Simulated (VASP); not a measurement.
# KCaCl3 (Cmmm) in VASP: a series of runs

KCaCl3 is run at these levels: PBEsol; tasks: single point.

Everything below comes from runs of VASP 6.6.1. Logs are shortened: lines on timing, memory, paths and dates and some standing lists are left out, and cuts for length are marked.

## 1. The cell of the first run

It takes space group Cmmm (No. 65, orthorhombic). The conventional cell has a = 7.353 Å, b = 7.654 Å, c = 5.306 Å, α = 90.00°, β = 90.00°, γ = 90.00°. K (site symmetry mmm) has 12 Cl at 3.68 to 3.83 Å and 8 Ca at 4.53 to 4.66 Å within 4.8 Å. Within 3.5 Å of Ca (site symmetry mmm) lie 6 Cl at 2.65 Å. Cl (site symmetry 2/m) has 2 Ca at 2.65 Å within 3.5 Å. Cl (site symmetry mmm) has 2 Ca at 2.65 Å within 3.5 Å.

## 2. Single point, PBEsol (strain -0.0400 x Voigt [0, 0, 0, 0, 0, 1])

INCAR reads:

```
PREC = Accurate
ENCUT = 520
EDIFF = 1E-6
ISMEAR = 0
SIGMA = 0.05
LREAL = False
LASPH = True
NELM = 80
ALGO = Normal
ISIF = 2
LWAVE = False
LCHARG = False
GGA = PS
NBANDS = 28
```

KPOINTS reads:

```
Automatic mesh
0
Gamma
  4 4 4
```

POSCAR reads:

```
KCaCl3
1.0
    5.3057653136     -0.1061153063      0.0000000000
   -0.1061153063      5.3057653136      0.0000000000
    0.0000000000      0.0000000000      5.3057653136
K Ca Cl
1 1 3
Direct
    0.0000000000      0.0000000000      0.0000000000
    0.5000000000      0.5000000000      0.5000000000
    0.0000000000      0.5000000000      0.5000000000
    0.5000000000      0.0000000000      0.5000000000
    0.5000000000      0.5000000000      0.0000000000
```

Potentials or basis: VASP PAW PBE potentials, release 64 (K_sv, Ca_sv, Cl).

Run with:

```console
$ cat potpaw_PBE.64/K_sv/POTCAR potpaw_PBE.64/Ca_sv/POTCAR potpaw_PBE.64/Cl/POTCAR > POTCAR
$ mpirun -np 1 vasp_std > vasp.out
```

OUTCAR:

```text
PREC = Accurate
   ENCUT = 520
   EDIFF = 1E-6
   ISMEAR = 0
   LREAL = False
   LASPH = True
   NELM = 80
   ISIF = 2
   GGA = PS

 ion  position               nearest neighbor table
   1  0.000  0.000  0.000-
   2  0.500  0.500  0.500-   5 2.65   5 2.65   3 2.65   4 2.65   4 2.65   3 2.65
   3  0.000  0.500  0.500-   2 2.65   2 2.65
   4  0.500  0.000  0.500-   2 2.65   2 2.65
   5  0.500  0.500  0.000-   2 2.65   2 2.65

  LATTYP: Found a base centered orthorhombic cell.
 ALAT       =     7.3534155599
 B/A-ratio  =     1.0408163265
 C/A-ratio  =     0.7215375318

  Lattice vectors:

 A1 = (   5.3057653136,  -0.1061153063,   0.0000000000)
 A2 = (  -0.1061153063,   5.3057653136,   0.0000000000)
 A3 = (   0.0000000000,   0.0000000000,   5.3057653136)

Analysis of symmetry for initial positions (statically):
=====================================================================
 Subroutine PRICEL returns:
 Original cell was already a primitive cell.

 Routine SETGRP: Setting up the symmetry group for a
 base centered orthorhombic supercell.

 Subroutine GETGRP returns: Found  8 space group operations
 (whereof  8 operations were pure point group operations)
 out of a pool of  8 trial point group operations.

The static configuration has the point symmetry D_2h.

Analysis of symmetry for dynamics (positions and initial velocities):
=====================================================================
 Subroutine PRICEL returns:
 Original cell was already a primitive cell.

 Routine SETGRP: Setting up the symmetry group for a
 base centered orthorhombic supercell.

 Subroutine GETGRP returns: Found  8 space group operations
 (whereof  8 operations were pure point group operations)
 out of a pool of  8 trial point group operations.

The dynamic configuration has the point symmetry D_2h.

 Subroutine INISYM returns: Found  8 space group operations
 (whereof  8 operations are pure point group operations),
 and found     1 'primitive' translations

----------------------------------------------------------------------------------------

                                     Primitive cell

  volume of cell :     149.3036
[... 86 lines left out ...]
   LNONCOLLINEAR =      F non collinear calculations
   LSORBIT =      F    spin-orbit coupling
   LASPH  =      T    aspherical Exc in radial PAW
   ENCUT  =  520.0 eV  38.22 Ry    6.18 a.u.   9.87  9.87  9.87*2*pi/ulx,y,z
   NELM   =     80;   NELMIN=  2; NELMDL= -5     # of ELM steps
   EDIFF  = 0.1E-05   stopping-criterion for ELM
   LREAL  =      F    real-space projection
   EDIFFG = 0.1E-04   stopping-criterion for IOM
   NSW    =      0    number of steps for IOM
   IBRION =     -1    ionic relax: 0-MD 1-quasi-New 2-CG
   NFREE  =      0    steps in history (QN), initial steepest desc. (CG)
   ISIF   =      2    stress and relaxation
   ISYM   =      2    0-nonsym 1-usesym 2-fastsym
   POTIM  = 0.5000    time-step for ionic-motion
   TEBEG  =    0.0;   TEEND  =   0.0 temperature during run
   PSTRESS=    0.0 pullay stress
   NELECT =      40.0000    total number of electrons
   NUPDOWN=      -1.0000    fix difference up-down
   EMIN   =  10.00;   EMAX   =-10.00  energy-range for DOS
   EFERMI =   0.00;   METHOD = LEGACY
   ISMEAR =     0;   SIGMA  =   0.05  broadening in eV -4-tet -1-fermi 0-gaus
   EFERMI_NEDOS =   21; number of points for ismear=-14 and -15
   IALGO  =     38    algorithm
   IMIX   =      4    mixing-type and parameters
     AMIX     =   0.40;   BMIX     =  1.00
     AMIX_MAG =   1.60;   BMIX_MAG =  1.00
  volume/ion in A,a.u.               =      29.86       201.51
  Fermi-wavevector in a.u.,A,eV,Ry     =   1.055370  1.994360 15.154246  1.113806
  Thomas-Fermi vector in A             =   2.190566
   LORBIT       =      0    0 simple, 1 ext, 2 COOP (PROOUT), +10 PAW based schemes
   GGA     = PS    functional components
   LHFCALC =     F    Hartree Fock is set to
   AEXX    =    0.0000 exact exchange contribution
   IVDW    =     0    specifies the selected vdW correction
   LEPSILON=     F    determine dielectric tensor
   LRPA    =     F    only Hartree local field effects (RPA)
 non-spin polarized calculation
 Gauss-broadening in eV      SIGMA  =   0.05
  energy-cutoff  :      520.00
  volume of cell :      149.30
 maximum number of plane-waves:      4044
   NGX = 19   NGY = 19   NGZ = 19

 number of electron      39.9999980 magnetization

 Free energy of the ion-electron system (eV)
  ---------------------------------------------------
  ext. energy  EPLUGINS =         0.00000000
  ---------------------------------------------------
  free energy    TOTEN  =       -20.22365194 eV

  energy without entropy =      -20.22365194  energy(sigma->0) =      -20.22365194

 E-fermi :  -0.5627     XC(G=0):  -7.9233

 val. band max:       -0.9113590060   @ k =   0.5000   0.5000   0.5000
 cond. band min:       3.8048450358   @ k =   0.0000   0.0000   0.0000
 fundamental gap:      4.7162040417
 Fermi energy:        -0.5627297777

 k-point     1 :       0.0000    0.0000    0.0000
  band No.  band energies     occupation
      1     -38.6367      2.00000
      2     -29.0497      2.00000
      3     -19.8127      2.00000
      4     -19.8082      2.00000
      5     -19.8026      2.00000
      6     -13.8786      2.00000
[... 640 lines left out ...]
     27       6.8112      0.00000
     28       8.8889      0.00000

------------------------ aborting loop because EDIFF is reached ----------------------------------------

  FORCE on cell =-STRESS in cart. coord.  units (eV):
  Direction    XX          YY          ZZ          XY          YZ          ZX
  --------------------------------------------------------------------------------------
  -------------------------------------------------------------------------------------
  Total        0.0639221      0.0639221      0.0670800      0.2851236      0.0000000      0.0000000
  in kB        0.6859484      0.6859484      0.7198351      3.0596612      0.0000000      0.0000000
  external PRESSURE =       0.6972440 kB  Pullay stress =       0.0000000 kB

 VOLUME and BASIS-vectors are now :
 -----------------------------------------------------------------------------
  energy-cutoff  :      520.00
  volume of cell :      149.30
      direct lattice vectors                 reciprocal lattice vectors
     5.305765314 -0.106115306  0.000000000     0.188549644  0.003770993  0.000000000
    -0.106115306  5.305765314  0.000000000     0.003770993  0.188549644  0.000000000
     0.000000000  0.000000000  5.305765314     0.000000000  0.000000000  0.188474224

 POSITION                                       TOTAL-FORCE (eV/Angst)
 -----------------------------------------------------------------------------------
      0.00000      0.00000      0.00000         0.000000      0.000000      0.000000
      2.59983      2.59983      2.65288        -0.000000      0.000000      0.000000
     -0.05306      2.65288      2.65288         0.000000      0.000000      0.000000
      2.65288     -0.05306      2.65288         0.000000      0.000000      0.000000
      2.59983      2.59983      0.00000        -0.000000      0.000000      0.000000
 -----------------------------------------------------------------------------------
    total drift:                                0.000000      0.000000     -0.000000

  FREE ENERGIE OF THE ION-ELECTRON SYSTEM (eV)
  ---------------------------------------------------
  free  energy   TOTEN  =       -20.2236519394 eV

  energy  without entropy=      -20.2236519394  energy(sigma->0) =      -20.22365194
```

stdout:

```text
POSCAR found type information on POSCAR K CaCl
 POSCAR found :  3 types and       5 ions
 scaLAPACK will be used
 -----------------------------------------------------------------------------
|                                                                             |
|                                                                             |
|     You enforced a specific xc type in the INCAR file but a different       |
|     I HOPE YOU KNOW WHAT YOU ARE DOING!                                     |
|                                                                             |
 -----------------------------------------------------------------------------

 LDA part: xc-table for (Slater+PW92), standard interpolation
 POSCAR, INCAR and KPOINTS ok, starting setup
 FFT: planning ... GRIDC
 FFT: planning ... GRID_SOFT
 FFT: planning ... GRID
 WAVECAR not read
 entering main loop
```

Wall time 58 s (1 thread of Intel Xeon Platinum 8488C (Sapphire Rapids), shared host); peak memory 0.28 GiB.

Results:

```
Free energy            : -20.2237 eV
Pressure               : 0.1 GPa
Band gap on the k mesh : 4.72 eV (least direct gap 4.94 eV)
```

Levels at points of the mesh, in eV from the valence-band top:
```
           k point  band 16  band 17  band 18  band 19  band 20  band 21  band 22  band 23  band 24  band 25
(0.00, 0.00, 0.00)    -0.58    -0.55    -0.34    -0.30    -0.22     4.72     5.52     5.55     5.57     6.98
(0.50, 0.00, 0.00)    -0.94    -0.94    -0.74    -0.41    -0.41     5.72     6.61     6.63     6.75     6.78
(0.50, 0.50, 0.00)    -1.00    -0.93    -0.93    -0.90    -0.01     6.77     6.87     7.23     7.33     7.85
(0.00, 0.00, 0.50)    -0.97    -0.93    -0.73    -0.51    -0.29     5.70     6.61     6.68     6.75     6.76
(0.50, 0.00, 0.50)    -0.97    -0.96    -0.91    -0.91    -0.03     6.80     6.82     7.25     7.33     7.85
(0.50, 0.50, 0.50)    -1.49    -1.48    -0.03    -0.01     0.00     6.30     7.25     7.34     7.42     7.68
```

Caveat: the cell differs from its parent crystal (strain -0.0400 x Voigt [0, 0, 0, 0, 0, 1]); the PAW data sets were made with another functional, which shifts forces and pressure a little. A k mesh can miss the band edges.

## 3. Single point, PBEsol (strain +0.0300 x Voigt [0, 0, 0, 0, 0, 1])

INCAR reads:

```
SYSTEM = KCaCl3
ALGO     = Normal         ! electronic algorithm
EDIFF    = 1E-6           ! SCF threshold, eV
ENCUT    = 520            ! plane-wave cutoff, eV
GGA      = PS             ! functional
ISIF     = 2              ! what is computed and relaxed
ISMEAR   = 0              ! smearing method
LASPH    = .True.         ! aspherical terms in the spheres
LCHARG   = .True.         ! write CHGCAR
LELF     = .True.         ! ELF
LREAL    = .False.        ! projectors in reciprocal space
LVHAR    = .True.       
LWAVE    = .False.        ! write WAVECAR
NBANDS   = 28             ! bands
NELM     = 60             ! most SCF steps
PREC     = Accurate       ! precision mode
SIGMA    = 0.05           ! smearing width, eV
```

KPOINTS reads:

```
k-points
0
Gamma
  4 4 4
  0 0 0
```

Changes to POSCAR since step 2:

```diff
@@ -2,4 +2,4 @@
 1.0
-    5.3057653136     -0.1061153063      0.0000000000
-   -0.1061153063      5.3057653136      0.0000000000
+    5.3057653136      0.0795864797      0.0000000000
+    0.0795864797      5.3057653136      0.0000000000
     0.0000000000      0.0000000000      5.3057653136
```

Potentials or basis: VASP PAW PBE potentials, release 64 (K_sv, Ca_sv, Cl).

Run with:

```console
$ cat potpaw_PBE.64/K_sv/POTCAR potpaw_PBE.64/Ca_sv/POTCAR potpaw_PBE.64/Cl/POTCAR > POTCAR
$ mpirun -np 1 vasp_std > vasp.out
```

OUTCAR:

```text
SYSTEM = KCaCl3
   EDIFF = 1E-6
   ENCUT = 520
   GGA = PS
   ISIF = 2
   ISMEAR = 0
   LASPH = .True.
   LREAL = .False.
   NELM = 60
   PREC = Accurate

 ion  position               nearest neighbor table
   1  0.000  0.000  0.000-
   2  0.500  0.500  0.500-   5 2.65   5 2.65   3 2.65   4 2.65   4 2.65   3 2.65
   3  0.000  0.500  0.500-   2 2.65   2 2.65
   4  0.500  0.000  0.500-   2 2.65   2 2.65
   5  0.500  0.500  0.000-   2 2.65   2 2.65

  LATTYP: Found a base centered orthorhombic cell.
 ALAT       =     7.3909329863
 B/A-ratio  =     1.0304568528
 C/A-ratio  =     0.7178749048

  Lattice vectors:

 A1 = (  -0.0795864797,  -5.3057653136,   0.0000000000)
 A2 = (   5.3057653136,   0.0795864797,   0.0000000000)
 A3 = (   0.0000000000,   0.0000000000,   5.3057653136)

Analysis of symmetry for initial positions (statically):
=====================================================================
 Subroutine PRICEL returns:
 Original cell was already a primitive cell.

 Routine SETGRP: Setting up the symmetry group for a
 base centered orthorhombic supercell.

 Subroutine GETGRP returns: Found  8 space group operations
 (whereof  8 operations were pure point group operations)
 out of a pool of  8 trial point group operations.

The static configuration has the point symmetry D_2h.

Analysis of symmetry for dynamics (positions and initial velocities):
=====================================================================
 Subroutine PRICEL returns:
 Original cell was already a primitive cell.

 Routine SETGRP: Setting up the symmetry group for a
 base centered orthorhombic supercell.
[... 119 lines left out ...]
   NUPDOWN=      -1.0000    fix difference up-down
   EMIN   =  10.00;   EMAX   =-10.00  energy-range for DOS
   EFERMI =   0.00;   METHOD = LEGACY
   ISMEAR =     0;   SIGMA  =   0.05  broadening in eV -4-tet -1-fermi 0-gaus
   EFERMI_NEDOS =   21; number of points for ismear=-14 and -15
   IALGO  =     38    algorithm
   IMIX   =      4    mixing-type and parameters
     AMIX     =   0.40;   BMIX     =  1.00
     AMIX_MAG =   1.60;   BMIX_MAG =  1.00
  volume/ion in A,a.u.               =      29.87       201.55
  Fermi-wavevector in a.u.,A,eV,Ry     =   1.055308  1.994244 15.152477  1.113676
  Thomas-Fermi vector in A             =   2.190502
   LORBIT       =      0    0 simple, 1 ext, 2 COOP (PROOUT), +10 PAW based schemes
   GGA     = PS    functional components
   LHFCALC =     F    Hartree Fock is set to
   AEXX    =    0.0000 exact exchange contribution
   IVDW    =     0    specifies the selected vdW correction
   LEPSILON=     F    determine dielectric tensor
   LRPA    =     F    only Hartree local field effects (RPA)
 non-spin polarized calculation
 Gauss-broadening in eV      SIGMA  =   0.05
  energy-cutoff  :      520.00
  volume of cell :      149.33
 maximum number of plane-waves:      4038
   NGX = 19   NGY = 19   NGZ = 19

 number of electron      39.9999980 magnetization

 Free energy of the ion-electron system (eV)
  ---------------------------------------------------
  ext. energy  EPLUGINS =         0.00000000
  ---------------------------------------------------
  free energy    TOTEN  =       -20.22616450 eV

  energy without entropy =      -20.22616450  energy(sigma->0) =      -20.22616450

 E-fermi :  -0.5613     XC(G=0):  -7.9227

 val. band max:       -0.9200932451   @ k =   0.5000   0.5000   0.5000
 cond. band min:       3.8082403280   @ k =   0.0000   0.0000   0.0000
 fundamental gap:      4.7283335731
 Fermi energy:        -0.5612840289

 k-point     1 :       0.0000    0.0000    0.0000
  band No.  band energies     occupation
      1     -38.6363      2.00000
      2     -29.0512      2.00000
      3     -19.8111      2.00000
      4     -19.8077      2.00000
      5     -19.8036      2.00000
      6     -13.8795      2.00000
[... 640 lines left out ...]
     27       6.8060      0.00000
     28       8.8906      0.00000

------------------------ aborting loop because EDIFF is reached ----------------------------------------

  FORCE on cell =-STRESS in cart. coord.  units (eV):
  Direction    XX          YY          ZZ          XY          YZ          ZX
  --------------------------------------------------------------------------------------
  -------------------------------------------------------------------------------------
  Total        0.0619641      0.0619641      0.0638375     -0.2129539      0.0000000      0.0000000
  in kB        0.6648203      0.6648203      0.6849205     -2.2848086      0.0000000      0.0000000
  external PRESSURE =       0.6715204 kB  Pullay stress =       0.0000000 kB

 VOLUME and BASIS-vectors are now :
 -----------------------------------------------------------------------------
  energy-cutoff  :      520.00
  volume of cell :      149.33
      direct lattice vectors                 reciprocal lattice vectors
     5.305765314  0.079586480  0.000000000     0.188516640 -0.002827750  0.000000000
     0.079586480  5.305765314  0.000000000    -0.002827750  0.188516640  0.000000000
     0.000000000  0.000000000  5.305765314     0.000000000  0.000000000  0.188474224

 POSITION                                       TOTAL-FORCE (eV/Angst)
 -----------------------------------------------------------------------------------
      0.00000      0.00000      0.00000        -0.000000      0.000000      0.000000
      2.69268      2.69268      2.65288         0.000000      0.000000      0.000000
      0.03979      2.65288      2.65288        -0.000000      0.000000      0.000000
      2.65288      0.03979      2.65288        -0.000000      0.000000      0.000000
      2.69268      2.69268      0.00000         0.000000      0.000000      0.000000
 -----------------------------------------------------------------------------------
    total drift:                                0.000000      0.000000     -0.000000

  FREE ENERGIE OF THE ION-ELECTRON SYSTEM (eV)
  ---------------------------------------------------
  free  energy   TOTEN  =       -20.2261645006 eV

  energy  without entropy=      -20.2261645006  energy(sigma->0) =      -20.22616450
```

OSZICAR:

```text
N       E                     dE             d eps       ncg     rms          rms(c)
DAV:   1     0.332991922443E+03    0.33299E+03   -0.18590E+04  1176   0.129E+03
DAV:   2     0.585484099151E+01   -0.32714E+03   -0.31961E+03  1480   0.321E+02
DAV:   3    -0.199618072542E+02   -0.25817E+02   -0.25726E+02  1732   0.844E+01
DAV:   4    -0.207641977328E+02   -0.80239E+00   -0.80047E+00  2092   0.133E+01
DAV:   5    -0.207878199131E+02   -0.23622E-01   -0.23621E-01  1696   0.139E+00    0.498E+00
DAV:   6    -0.203335036308E+02    0.45432E+00   -0.79541E-01  1388   0.340E+00    0.338E+00
DAV:   7    -0.202326173212E+02    0.10089E+00   -0.31462E-01  1620   0.248E+00    0.153E+00
DAV:   8    -0.202253881304E+02    0.72292E-02   -0.52894E-02  1868   0.130E+00    0.236E-01
DAV:   9    -0.202259284186E+02   -0.54029E-03   -0.40746E-03  1608   0.402E-01    0.114E-01
DAV:  10    -0.202261590688E+02   -0.23065E-03   -0.94958E-04  1572   0.175E-01    0.341E-02
DAV:  11    -0.202261596444E+02   -0.57560E-06   -0.12928E-04  1768   0.662E-02    0.106E-02
DAV:  12    -0.202261637926E+02   -0.41482E-05   -0.91420E-06  1772   0.158E-02    0.442E-03
DAV:  13    -0.202261645006E+02   -0.70796E-06   -0.12563E-06  1240   0.681E-03
   1 F= -.20226165E+02 E0= -.20226165E+02  d E =-.359394E-25
```

It took 68 s on 1 thread of Intel Xeon Platinum 8488C (Sapphire Rapids), shared host; peak memory 0.28 GiB.

What came out:

* Free energy: -20.2262 eV
* Pressure: 0.1 GPa
* Band gap on the k mesh: 4.73 eV (least direct gap 4.97 eV)

Caveat: the cell differs from its parent crystal (strain +0.0300 x Voigt [0, 0, 0, 0, 0, 1]); the PAW data sets were made with another functional, which shifts forces and pressure a little. A k mesh can miss the band edges.

[end of part 1 of 2]
